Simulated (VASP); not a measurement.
# ZrBeB (P-6m2) in VASP: a series of runs, part 2 of 2

VASP 6.6.1. Earlier steps stand in the parts before.

## Step 3: Single point, r2SCAN

Input file POSCAR:

```
ZrBeB
1.0
    3.4132670000      0.0000000000      0.0000000000
   -1.7066340000      2.9559760000      0.0000000000
    0.0000000000      0.0000000000      3.4960230000
Zr Be B
1 1 1
Direct
    0.0000000000      0.0000000000      0.0000000000
    0.3333333333      0.6666666667      0.5000000000
    0.6666666667      0.3333333333      0.5000000000
```

Input file INCAR.step1:

```
ALGO = Normal
EDIFF = 1E-4
ENCUT = 520
GGA = PE
ISMEAR = -1
LASPH = True
LCHARG = False
LREAL = False
LWAVE = True
NBANDS = 16
NELM = 100
PREC = Accurate
SIGMA = 0.05
```

Input file INCAR.step2:

```
ALGO = Normal
EDIFF = 1E-6
ENCUT = 520
ISIF = 2
ISMEAR = -1
ISTART = 1
LASPH = True
LCHARG = False
LMIXTAU = True
LREAL = False
LWAVE = False
METAGGA = R2SCAN
NBANDS = 16
NELM = 100
PREC = Accurate
SIGMA = 0.05
```

Input file KPOINTS:

```
k-points
0
Gamma
  7 7 6
```

Potentials or basis: VASP PAW PBE potentials, release 64 (Zr_sv, Be, B).

The run is started by

```sh
> cat potpaw_PBE.64/Zr_sv/POTCAR potpaw_PBE.64/Be/POTCAR potpaw_PBE.64/B/POTCAR > POTCAR
> cp INCAR.step1 INCAR
> mpirun -np 1 vasp_std > vasp.out
> cp INCAR.step2 INCAR
> mpirun -np 1 vasp_std > vasp.out
```

OUTCAR:

```text
EDIFF = 1E-6
   ENCUT = 520
   ISIF = 2
   ISMEAR = -1
   ISTART = 1
   LASPH = True
   LREAL = False
   METAGGA = R2SCAN
   NELM = 100
   PREC = Accurate

 ion  position               nearest neighbor table
   1  0.000  0.000  0.000-   3 2.63   3 2.63   2 2.63   2 2.63   3 2.63   3 2.63   2 2.63   2 2.63
                             2 2.63   3 2.63   2 2.63   3 2.63
   2  0.333  0.667  0.500-   3 1.97   3 1.97   3 1.97   1 2.63   1 2.63   1 2.63   1 2.63   1 2.63
                             1 2.63
   3  0.667  0.333  0.500-   2 1.97   2 1.97   2 1.97   1 2.63   1 2.63   1 2.63   1 2.63   1 2.63
                             1 2.63

  LATTYP: Found a hexagonal cell.
 ALAT       =     3.4132670000
 C/A-ratio  =     1.0242453931

  Lattice vectors:

 A1 = (   3.4132670000,   0.0000000000,   0.0000000000)
 A2 = (  -1.7066340000,   2.9559760000,   0.0000000000)
 A3 = (   0.0000000000,   0.0000000000,   3.4960230000)

Analysis of symmetry for initial positions (statically):
=====================================================================
 Subroutine PRICEL returns:
 Original cell was already a primitive cell.

 Routine SETGRP: Setting up the symmetry group for a
 hexagonal supercell.

 Subroutine GETGRP returns: Found 12 space group operations
 (whereof 12 operations were pure point group operations)
 out of a pool of 24 trial point group operations.

The static configuration has the point symmetry D_3h.

Analysis of symmetry for dynamics (positions and initial velocities):
=====================================================================
 Subroutine PRICEL returns:
 Original cell was already a primitive cell.

 Routine SETGRP: Setting up the symmetry group for a
 hexagonal supercell.

 Subroutine GETGRP returns: Found 12 space group operations
 (whereof 12 operations were pure point group operations)
 out of a pool of 24 trial point group operations.

The dynamic configuration has the point symmetry D_3h.

 Subroutine INISYM returns: Found 12 space group operations
 (whereof 12 operations are pure point group operations),
 and found     1 'primitive' translations

----------------------------------------------------------------------------------------

                                     Primitive cell

  volume of cell :      35.2732

  direct lattice vectors                    reciprocal lattice vectors
     3.413267000  0.000000000  0.000000000     0.292974444  0.169148920  0.000000000
    -1.706634000  2.955976000  0.000000000     0.000000000  0.338297740  0.000000000
     0.000000000  0.000000000  3.496023000     0.000000000  0.000000000  0.286039308

  length of vectors
     3.413267000  3.413267309  3.496023000     0.338297771  0.338297740  0.286039308

  position of ions in fractional coordinates (direct lattice)
     0.000000000  0.000000000  0.000000000
     0.333333333  0.666666667  0.500000000
     0.666666667  0.333333333  0.500000000

  ion indices of the primitive-cell ions
   primitive index   ion index
                 1           1
                 2           2
                 3           3

[... 21 lines left out ...]
 Subroutine IBZKPT returns following result:
 ===========================================

 Found     32 irreducible k-points:

 Following reciprocal coordinates:
            Coordinates               Weight
  0.000000  0.000000  0.000000      1.000000
  0.142857 -0.000000  0.000000      6.000000
  0.285714  0.000000  0.000000      6.000000
  0.428571 -0.000000  0.000000      6.000000
  0.142857  0.142857  0.000000      6.000000
  0.285714  0.142857  0.000000     12.000000
[... 16 lines left out ...]
  0.428571  0.142857  0.333333     12.000000
  0.285714  0.285714  0.333333     12.000000
 [... further k-points ...]
   k-points           NKPTS =     32   k-points in BZ     NKDIM =     32   number of bands    NBANDS=     16
   number of dos      NEDOS =    301   number of ions     NIONS =      3
   total plane-waves  NPLWV =  21952
   dimension x,y,z NGX =    28 NGY =   28 NGZ =   28
   dimension x,y,z NGXF=    56 NGYF=   56 NGZF=   56
   ions per type =               1   1   1
   NGX,Y,Z   is equivalent  to a cutoff of  13.64, 13.64, 13.31 a.u.
   NGXF,Y,Z  is equivalent  to a cutoff of  27.28, 27.28, 26.63 a.u.
 SYSTEM =  unknown system
   PREC   = accura    normal or accurate (medium, high low for compatibility)
   ISTART =      1    job   : 0-new  1-cont  2-samecut
   ICHARG =      0    charge: 1-file 2-atom 10-const
   ISPIN  =      1    spin polarized calculation?
   LNONCOLLINEAR =      F non collinear calculations
   LSORBIT =      F    spin-orbit coupling
   LASPH  =      T    aspherical Exc in radial PAW
   ENCUT  =  520.0 eV  38.22 Ry    6.18 a.u.   6.35  6.35  6.50*2*pi/ulx,y,z
   NELM   =    100;   NELMIN=  2; NELMDL=  0     # of ELM steps
   EDIFF  = 0.1E-05   stopping-criterion for ELM
   LREAL  =      F    real-space projection
   EDIFFG = 0.1E-04   stopping-criterion for IOM
   NSW    =      0    number of steps for IOM
   IBRION =     -1    ionic relax: 0-MD 1-quasi-New 2-CG
   NFREE  =      0    steps in history (QN), initial steepest desc. (CG)
   ISIF   =      2    stress and relaxation
   ISYM   =      2    0-nonsym 1-usesym 2-fastsym
   POTIM  = 0.5000    time-step for ionic-motion
   TEBEG  =    0.0;   TEEND  =   0.0 temperature during run
   PSTRESS=    0.0 pullay stress
   NELECT =      17.0000    total number of electrons
   NUPDOWN=      -1.0000    fix difference up-down
   EMIN   =  10.00;   EMAX   =-10.00  energy-range for DOS
   EFERMI =   0.00;   METHOD = LEGACY
   ISMEAR =    -1;   SIGMA  =   0.05  broadening in eV -4-tet -1-fermi 0-gaus
   EFERMI_NEDOS =   21; number of points for ismear=-14 and -15
   IALGO  =     38    algorithm
   IMIX   =      4    mixing-type and parameters
     AMIX     =   0.40;   BMIX     =  1.00
     AMIX_MAG =   1.60;   BMIX_MAG =  1.00
  volume/ion in A,a.u.               =      11.76        79.35
  Fermi-wavevector in a.u.,A,eV,Ry     =   1.283540  2.425538 22.415248  1.647474
  Thomas-Fermi vector in A             =   2.415787
   LORBIT       =      0    0 simple, 1 ext, 2 COOP (PROOUT), +10 PAW based schemes
   METAGGA = R2SCAN    functional components
   LHFCALC =     F    Hartree Fock is set to
   AEXX    =    0.0000 exact exchange contribution
   IVDW    =     0    specifies the selected vdW correction
   LEPSILON=     F    determine dielectric tensor
   LRPA    =     F    only Hartree local field effects (RPA)
 non-spin polarized calculation
  energy-cutoff  :      520.00
  volume of cell :       35.27
 maximum number of plane-waves:       973
 NGX is ok and might be reduce to    28
   NGX = 13   NGY = 13   NGZ = 13

 number of electron      17.0000000 magnetization

 Free energy of the ion-electron system (eV)
  ---------------------------------------------------
  ext. energy  EPLUGINS =         0.00000000
  ---------------------------------------------------
  free energy    TOTEN  =       -36.33817272 eV

  energy without entropy =      -36.32772015  energy(sigma->0) =      -36.33294643

 E-fermi :   7.8221     XC(G=0): -12.4142

 val. band max:        7.7878202721   @ k =   0.2857   0.0000   0.3333
 cond. band min:       7.8241632282   @ k =   0.1429   0.1429   0.5000
 fundamental gap:      0.0363429561
 Fermi energy:         7.8220960322

 k-point     1 :       0.0000    0.0000    0.0000
  band No.  band energies     occupation
      1     -41.6595      2.00000
      2     -18.9607      2.00000
      3     -18.7874      2.00000
      4     -18.7874      2.00000
      5      -1.9530      2.00000
      6       7.0394      2.00000
[... 433 lines left out ...]
      3     -19.0840      2.00000
      4     -19.0237      2.00000
      5       1.0773      2.00000
      6       3.5890      2.00000
[... 8 lines left out ...]
     15      17.5037      0.00000
     16      19.5926      0.00000

 [... further k-points ...]

------------------------ aborting loop because EDIFF is reached ----------------------------------------

  FORCE on cell =-STRESS in cart. coord.  units (eV):
  Direction    XX          YY          ZZ          XY          YZ          ZX
  --------------------------------------------------------------------------------------
  -------------------------------------------------------------------------------------
  Total        0.0919650      0.0919650     -0.2700542     -0.0000000     -0.0000000      0.0000000
  in kB        4.1772249      4.1772251    -12.2663723     -0.0000007     -0.0000000      0.0000000
  external PRESSURE =      -1.3039741 kB  Pullay stress =       0.0000000 kB

 VOLUME and BASIS-vectors are now :
 -----------------------------------------------------------------------------
  energy-cutoff  :      520.00
  volume of cell :       35.27
      direct lattice vectors                 reciprocal lattice vectors
     3.413267000  0.000000000  0.000000000     0.292974444  0.169148920  0.000000000
    -1.706634000  2.955976000  0.000000000     0.000000000  0.338297740  0.000000000
     0.000000000  0.000000000  3.496023000     0.000000000  0.000000000  0.286039308

 POSITION                                       TOTAL-FORCE (eV/Angst)
 -----------------------------------------------------------------------------------
      0.00000      0.00000      0.00000        -0.000000      0.000000      0.000000
     -0.00000      1.97065      1.74801        -0.000000      0.000000      0.000000
      1.70663      0.98533      1.74801         0.000000     -0.000000      0.000000
 -----------------------------------------------------------------------------------
    total drift:                                0.000000      0.000000      0.000000

  FREE ENERGIE OF THE ION-ELECTRON SYSTEM (eV)
  ---------------------------------------------------
  free  energy   TOTEN  =       -36.3381727160 eV

  energy  without entropy=      -36.3277201524  energy(sigma->0) =      -36.33294643
```

OSZICAR.step1:

```text
N       E                     dE             d eps       ncg     rms          rms(c)
DAV:   1     0.941046821101E+02    0.94105E+02   -0.83491E+03  1024   0.999E+02
DAV:   2    -0.198878113019E+02   -0.11399E+03   -0.10818E+03  1320   0.268E+02
DAV:   3    -0.239158466794E+02   -0.40280E+01   -0.39993E+01  1688   0.437E+01
DAV:   4    -0.239763688762E+02   -0.60522E-01   -0.60507E-01  1208   0.512E+00
DAV:   5    -0.239778327272E+02   -0.14639E-02   -0.14638E-02  1552   0.579E-01    0.162E+01
DAV:   6    -0.208143353655E+02    0.31635E+01   -0.47243E+00  1224   0.165E+01    0.576E+00
DAV:   7    -0.207782678287E+02    0.36068E-01   -0.46726E-01  1424   0.443E+00    0.265E+00
DAV:   8    -0.207759226286E+02    0.23452E-02   -0.81345E-02  1304   0.177E+00    0.469E-01
DAV:   9    -0.207755143187E+02    0.40831E-03   -0.14838E-02  1152   0.792E-01    0.234E-01
DAV:  10    -0.207742086833E+02    0.13056E-02   -0.40980E-03  1152   0.557E-01    0.455E-02
DAV:  11    -0.207741642424E+02    0.44441E-04   -0.22194E-04  1176   0.138E-01
   1 F= -.20774164E+02 E0= -.20768880E+02  d E =-.105686E-01
```

It took 51 s on 1 thread of AMD EPYC 9R45 (Zen 5), shared host; peak memory 0.14 GiB.

Results:

* Free energy: -36.3382 eV
* Pressure: -0.1 GPa
* Band gap on the k mesh: zero (an odd number of electrons rules out a gap without spin polarisation)

Levels at points of the mesh, in eV from the Fermi level:
| k point | band 4 | band 5 | band 6 | band 7 | band 8 | band 9 | band 10 | band 11 | band 12 | band 13 |
| --- | --- | --- | --- | --- | --- | --- | --- | --- | --- | --- |
| (0.00, 0.00, 0.00) | -26.61 | -9.78 | -0.78 | -0.75 | -0.75 | 0.63 | 4.31 | 4.31 | 5.93 | 5.93 |
| (0.00, 0.00, 0.50) | -26.58 | -7.46 | -5.12 | 0.95 | 0.95 | 1.97 | 1.97 | 2.39 | 2.39 | 4.43 |

Caveat: the PAW data sets were made with another functional, which shifts forces and pressure a little.
